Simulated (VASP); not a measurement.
# CrB2 (P6/mmm) in VASP: single point with r2SCAN

Aim: the single point of CrB2 with r2SCAN.

Program: VASP 6.6.1. These are calculated values, not measurements. Logs are shortened: lines on timing, memory, paths and dates and some standing lists are left out, and cuts for length are marked.

### 1 The cell of the first run

It takes space group P6/mmm (No. 191, hexagonal). The conventional cell has a = 2.931 Å, b = 2.931 Å, c = 2.969 Å, α = 90.00°, β = 90.00°, γ = 120.00°. Cr (site symmetry 6/mmm) has 12 B at 2.25 Å and 8 Cr at 2.93 to 2.97 Å within 3.0 Å. Within 2.3 Å of B (site symmetry -6m2) lie 3 B at 1.69 Å and 6 Cr at 2.25 Å.

### 2 Single point, r2SCAN, collinear spin, ferromagnetic start (7.36 Å³/atom)

Input file POSCAR:

```
CrB2
1.0
    2.9310493626      0.0000000000      0.0000000000
   -1.4655246813      2.5383632078      0.0000000000
    0.0000000000      0.0000000000      2.9687411440
Cr B
1 2
Direct
    0.0000000000      0.0000000000      0.0000000000
    0.3333333333      0.6666666667      0.5000000000
    0.6666666667      0.3333333333      0.5000000000
```

Input file INCAR.step1:

```
SYSTEM = CrB2
  ALGO = Normal
  EDIFF = 1E-4
  ENCUT = 520
  GGA = PE
  ISMEAR = 0
  ISPIN = 2
  LASPH = .TRUE.
  LCHARG = .FALSE.
  LMAXMIX = 4
  LREAL = .FALSE.
  LWAVE = .TRUE.
  MAGMOM = 2.18 0 0
  NBANDS = 20
  NELM = 150
  PREC = Accurate
  SIGMA = 0.1
```

Input file INCAR.step2:

```
SYSTEM = CrB2
  ALGO = Normal
  EDIFF = 1E-6
  ENCUT = 520
  ISIF = 2
  ISMEAR = 0
  ISPIN = 2
  ISTART = 1
  LASPH = .TRUE.
  LCHARG = .TRUE.
  LELF = .TRUE.
  LMAXMIX = 4
  LMIXTAU = .TRUE.
  LORBIT = 11
  LREAL = .FALSE.
  LVHAR = .TRUE.
  LWAVE = .FALSE.
  MAGMOM = 2.18 0 0
  METAGGA = R2SCAN
  NBANDS = 20
  NELM = 150
  PREC = Accurate
  SIGMA = 0.1
```

Input file KPOINTS:

```
k-points
0
G
  18 18 14
  0 0 0
```

Potentials or basis: VASP PAW PBE potentials, release 64 (Cr_pv, B).

Command:

```bash
$ cat potpaw_PBE.64/Cr_pv/POTCAR potpaw_PBE.64/B/POTCAR > POTCAR
$ cp INCAR.step1 INCAR
$ mpirun -np 1 vasp_std > vasp.out
$ cp INCAR.step2 INCAR
$ mpirun -np 1 vasp_std > vasp.out
```

OUTCAR:

```text
SYSTEM = CrB2
   EDIFF = 1E-6
   ENCUT = 520
   ISIF = 2
   ISMEAR = 0
   ISPIN = 2
   ISTART = 1
   LASPH = .TRUE.
   LORBIT = 11
   LREAL = .FALSE.
   METAGGA = R2SCAN
   NELM = 150
   PREC = Accurate

 ion  position               nearest neighbor table
   1  0.000  0.000  0.000-   2 2.25   3 2.25   2 2.25   3 2.25   3 2.25   3 2.25   2 2.25   2 2.25
                             3 2.25   3 2.25   2 2.25   2 2.25
   2  0.333  0.667  0.500-   3 1.69   3 1.69   3 1.69   1 2.25   1 2.25   1 2.25   1 2.25   1 2.25
                             1 2.25
   3  0.667  0.333  0.500-   2 1.69   2 1.69   2 1.69   1 2.25   1 2.25   1 2.25   1 2.25   1 2.25
                             1 2.25

  LATTYP: Found a hexagonal cell.
 ALAT       =     2.9310493626
 C/A-ratio  =     1.0128594837

  Lattice vectors:

 A1 = (   2.9310493626,   0.0000000000,   0.0000000000)
 A2 = (  -1.4655246813,   2.5383632078,   0.0000000000)
 A3 = (   0.0000000000,   0.0000000000,   2.9687411440)

Analysis of symmetry for initial positions (statically):
=====================================================================
 Subroutine PRICEL returns:
 Original cell was already a primitive cell.

 Routine SETGRP: Setting up the symmetry group for a
 hexagonal supercell.

 Subroutine GETGRP returns: Found 24 space group operations
 (whereof 24 operations were pure point group operations)
 out of a pool of 24 trial point group operations.

The static configuration has the point symmetry D_6h.

Analysis of symmetry for dynamics (positions and initial velocities):
=====================================================================
 Subroutine PRICEL returns:
 Original cell was already a primitive cell.

 Routine SETGRP: Setting up the symmetry group for a
 hexagonal supercell.

 Subroutine GETGRP returns: Found 24 space group operations
 (whereof 24 operations were pure point group operations)
 out of a pool of 24 trial point group operations.

The dynamic configuration has the point symmetry D_6h.

Analysis of structural, dynamic, and magnetic symmetry:
=====================================================================
 Subroutine PRICEL returns:
 Original cell was already a primitive cell.

 Routine SETGRP: Setting up the symmetry group for a
 hexagonal supercell.

 Subroutine GETGRP returns: Found 24 space group operations
 (whereof 24 operations were pure point group operations)
 out of a pool of 24 trial point group operations.

The overall configuration has the point symmetry D_6h.

 Subroutine INISYM returns: Found 24 space group operations
 (whereof 24 operations are pure point group operations),
 and found     1 'primitive' translations

----------------------------------------------------------------------------------------

                                     Primitive cell

  volume of cell :      22.0876

  direct lattice vectors                    reciprocal lattice vectors
     2.931049363  0.000000000  0.000000000     0.341174739  0.196977327  0.000000000
    -1.465524681  2.538363208  0.000000000     0.000000000  0.393954654  0.000000000
     0.000000000  0.000000000  2.968741144     0.000000000  0.000000000  0.336843110

  length of vectors
     2.931049363  2.931049363  2.968741144     0.393954654  0.393954654  0.336843110

  position of ions in fractional coordinates (direct lattice)
     0.000000000  0.000000000  0.000000000
     0.333333333  0.666666667  0.500000000
     0.666666667  0.333333333  0.500000000

  ion indices of the primitive-cell ions
   primitive index   ion index
                 1           1
                 2           2
                 3           3

----------------------------------------------------------------------------------------

 KPOINTS: k-points

Automatic generation of k-mesh.
 Grid dimensions read from file:
 generate k-points for:   18   18   14

 Generating k-lattice:

  Cartesian coordinates                     Fractional coordinates (reciprocal lattice)
     0.018954152  0.010943185  0.000000000     0.055555556  0.000000000  0.000000000
     0.000000000  0.021886370  0.000000000     0.000000000  0.055555556  0.000000000
     0.000000000  0.000000000  0.024060222     0.000000000  0.000000000  0.071428571

  Length of vectors
     0.021886370  0.021886370  0.024060222

  Shift w.r.t. Gamma in fractional coordinates (k-lattice)
     0.000000000  0.000000000  0.000000000

 Subroutine IBZKPT returns following result:
 ===========================================

 Found    296 irreducible k-points:

 Following reciprocal coordinates:
            Coordinates               Weight
  0.000000  0.000000  0.000000      1.000000
  0.055556  0.000000  0.000000      6.000000
  0.111111  0.000000  0.000000      6.000000
  0.166667  0.000000  0.000000      6.000000
  0.222222  0.000000  0.000000      6.000000
  0.277778  0.000000  0.000000      6.000000
[... 16 lines left out ...]
  0.333333  0.111111  0.000000     12.000000
  0.388889  0.111111  0.000000     12.000000
 [... further k-points ...]
   k-points           NKPTS =    296   k-points in BZ     NKDIM =    296   number of bands    NBANDS=     20
   number of dos      NEDOS =    301   number of ions     NIONS =      3
   total plane-waves  NPLWV =  13824
   dimension x,y,z NGX =    24 NGY =   24 NGZ =   24
   dimension x,y,z NGXF=    48 NGYF=   48 NGZF=   48
   ions per type =               1   2
   NGX,Y,Z   is equivalent  to a cutoff of  13.61, 13.61, 13.44 a.u.
   NGXF,Y,Z  is equivalent  to a cutoff of  27.23, 27.23, 26.88 a.u.
 SYSTEM =  CrB2
   PREC   = accura    normal or accurate (medium, high low for compatibility)
   ISTART =      1    job   : 0-new  1-cont  2-samecut
   ICHARG =      0    charge: 1-file 2-atom 10-const
   ISPIN  =      2    spin polarized calculation?
   LNONCOLLINEAR =      F non collinear calculations
   LSORBIT =      F    spin-orbit coupling
   LASPH  =      T    aspherical Exc in radial PAW
   ENCUT  =  520.0 eV  38.22 Ry    6.18 a.u.   5.45  5.45  5.52*2*pi/ulx,y,z
   NELM   =    150;   NELMIN=  2; NELMDL=  0     # of ELM steps
   EDIFF  = 0.1E-05   stopping-criterion for ELM
   LREAL  =      F    real-space projection
[... 7 lines left out ...]
   TEBEG  =    0.0;   TEEND  =   0.0 temperature during run
   PSTRESS=    0.0 pullay stress
   NELECT =      18.0000    total number of electrons
   NUPDOWN=      -1.0000    fix difference up-down
   EMIN   =  10.00;   EMAX   =-10.00  energy-range for DOS
   EFERMI =   0.00;   METHOD = LEGACY
   ISMEAR =     0;   SIGMA  =   0.10  broadening in eV -4-tet -1-fermi 0-gaus
   EFERMI_NEDOS =   21; number of points for ismear=-14 and -15
   IALGO  =     38    algorithm
   IMIX   =      4    mixing-type and parameters
     AMIX     =   0.40;   BMIX     =  1.00
     AMIX_MAG =   1.60;   BMIX_MAG =  1.00
  volume/ion in A,a.u.               =       7.36        49.68
  Fermi-wavevector in a.u.,A,eV,Ry     =   1.529147  2.889669 31.814377  2.338291
  Thomas-Fermi vector in A             =   2.636808
   LORBIT       =     11    0 simple, 1 ext, 2 COOP (PROOUT), +10 PAW based schemes
   METAGGA = R2SCAN    functional components
   LHFCALC =     F    Hartree Fock is set to
   AEXX    =    0.0000 exact exchange contribution
   IVDW    =     0    specifies the selected vdW correction
   LEPSILON=     F    determine dielectric tensor
   LRPA    =     F    only Hartree local field effects (RPA)
 spin polarized calculation
 Gauss-broadening in eV      SIGMA  =   0.10
  energy-cutoff  :      520.00
  volume of cell :       22.09
 maximum number of plane-waves:       623
 NGX is ok and might be reduce to    24
   NGX = 11   NGY = 11   NGZ = 11

 number of electron      18.0000002 magnetization       1.9010709

 Free energy of the ion-electron system (eV)
  ---------------------------------------------------
  ext. energy  EPLUGINS =         0.00000000
  ---------------------------------------------------
  free energy    TOTEN  =       -30.67902401 eV

  energy without entropy =      -30.67167475  energy(sigma->0) =      -30.67534938

 E-fermi :  10.9771     XC(G=0): -14.6008

 val. band max:       10.9768776367   @ k =   0.2778   0.0000   0.0000
 cond. band min:      10.9774178940   @ k =   0.5000   0.0000   0.0714
 fundamental gap:      0.0005402573
 Fermi energy:        10.9770793393

 spin component 1

 k-point     1 :       0.0000    0.0000    0.0000
  band No.  band energies     occupation
      1     -34.9924      1.00000
      2     -34.8676      1.00000
      3     -34.8675      1.00000
      4      -4.9402      1.00000
      5       6.5641      1.00000
      6       6.5642      1.00000
[... 12 lines left out ...]
     19      29.6963      0.00000
     20      32.9711      0.00000

 k-point     2 :       0.0556    0.0000    0.0000
  band No.  band energies     occupation
      1     -34.9915      1.00000
      2     -34.8738      1.00000
      3     -34.8690      1.00000
      4      -4.8751      1.00000
      5       6.4217      1.00000
      6       6.5763      1.00000
[... 12 lines left out ...]
     19      29.8504      0.00000
     20      32.9986      0.00000
[... 465 lines left out ...]
      3     -34.9245      1.00000
      4      -1.8024      1.00000
      5       1.8103      1.00000
      6       5.1167      1.00000
[... 12 lines left out ...]
     19      29.0183      0.00000
     20      30.5520      0.00000

 k-point    24 :       0.3889    0.1111    0.0000
  band No.  band energies     occupation
      1     -35.0582      1.00000
      2     -34.9610      1.00000
      3     -34.9298      1.00000
      4      -0.9823      1.00000
      5       0.8480      1.00000
      6       4.9862      1.00000
[... 12 lines left out ...]
     19      28.4646      0.00000
     20      30.2380      0.00000

 [... further k-points ...]

 spin component 2

 k-point     1 :       0.0000    0.0000    0.0000
  band No.  band energies     occupation
      1     -32.3305      1.00000
      2     -32.2006      1.00000
      3     -32.2005      1.00000
      4      -4.9858      1.00000
      5       7.5279      1.00000
      6       7.5279      1.00000
[... 12 lines left out ...]
     19      30.8526      0.00000
     20      33.1789      0.00000

 k-point     2 :       0.0556    0.0000    0.0000
  band No.  band energies     occupation
      1     -32.3293      1.00000
      2     -32.2078      1.00000
      3     -32.2023      1.00000
      4      -4.9199      1.00000
      5       7.3305      1.00000
      6       7.5068      1.00000
[... 12 lines left out ...]
     19      30.9851      0.00000
     20      33.2137      0.00000
[... 465 lines left out ...]
      3     -32.2653      1.00000
      4      -1.8066      1.00000
      5       1.9196      1.00000
      6       5.5131      1.00000
[... 12 lines left out ...]
     19      29.7402      0.00000
     20      31.2166      0.00000

 k-point    24 :       0.3889    0.1111    0.0000
  band No.  band energies     occupation
      1     -32.4209      1.00000
      2     -32.2923      1.00000
      3     -32.2714      1.00000
      4      -0.9709      1.00000
      5       0.9105      1.00000
      6       5.3647      1.00000
[... 12 lines left out ...]
     19      29.1837      0.00000
     20      31.0859      0.00000

 [... further k-points ...]

------------------------ aborting loop because EDIFF is reached ----------------------------------------

  FORCE on cell =-STRESS in cart. coord.  units (eV):
  Direction    XX          YY          ZZ          XY          YZ          ZX
  --------------------------------------------------------------------------------------
  -------------------------------------------------------------------------------------
  Total        2.4416326      2.4416326      2.4606670      0.0000000     -0.0000000      0.0000000
  in kB      177.1094212    177.1094212    178.4901300      0.0000000     -0.0000000      0.0000000
  external PRESSURE =     177.5696575 kB  Pullay stress =       0.0000000 kB

 VOLUME and BASIS-vectors are now :
 -----------------------------------------------------------------------------
  energy-cutoff  :      520.00
  volume of cell :       22.09
      direct lattice vectors                 reciprocal lattice vectors
     2.931049363  0.000000000  0.000000000     0.341174739  0.196977327  0.000000000
    -1.465524681  2.538363208  0.000000000     0.000000000  0.393954654  0.000000000
     0.000000000  0.000000000  2.968741144     0.000000000  0.000000000  0.336843110

 POSITION                                       TOTAL-FORCE (eV/Angst)
 -----------------------------------------------------------------------------------
      0.00000      0.00000      0.00000         0.000000      0.000000      0.000000
     -0.00000      1.69224      1.48437         0.000000      0.000000     -0.000000
      1.46552      0.84612      1.48437        -0.000000      0.000000      0.000000
 -----------------------------------------------------------------------------------
    total drift:                               -0.000000      0.000000      0.000000

  FREE ENERGIE OF THE ION-ELECTRON SYSTEM (eV)
  ---------------------------------------------------
  free  energy   TOTEN  =       -30.6790240128 eV

  energy  without entropy=      -30.6716747546  energy(sigma->0) =      -30.67534938

 total charge

# of ion       s       p       d       tot
------------------------------------------
    1        0.387   6.389   4.407  11.183
    2        0.717   1.402   0.000   2.118
    3        0.717   1.402   0.000   2.118
--------------------------------------------------
tot          1.820   9.193   4.407  15.420

 magnetization (x)

# of ion       s       p       d       tot
------------------------------------------
    1        0.025   0.014   1.968   2.007
    2       -0.011  -0.042   0.000  -0.053
    3       -0.011  -0.042   0.000  -0.053
--------------------------------------------------
tot          0.002  -0.070   1.968   1.900
```

Run time: 9.6 min. Hardware: 1 thread of AMD EPYC 9R45 (Zen 5), shared host; peak memory 0.29 GiB.

Results:

```
Free energy                                           : -30.6790 eV
Pressure                                              : 17.8 GPa
Net moment                                            : 1.90 μB per cell
Site moments                                          : Cr +2.01; B -0.05 μB
Valence electrons inside the program's atomic spheres : Cr 11.18; B 2.12
```

Caveat: the cell stands under pressure; the PAW data sets were made with another functional, which shifts forces and pressure a little; a cell with one magnetic atom can't hold antiferromagnetic order, which such compounds often take.
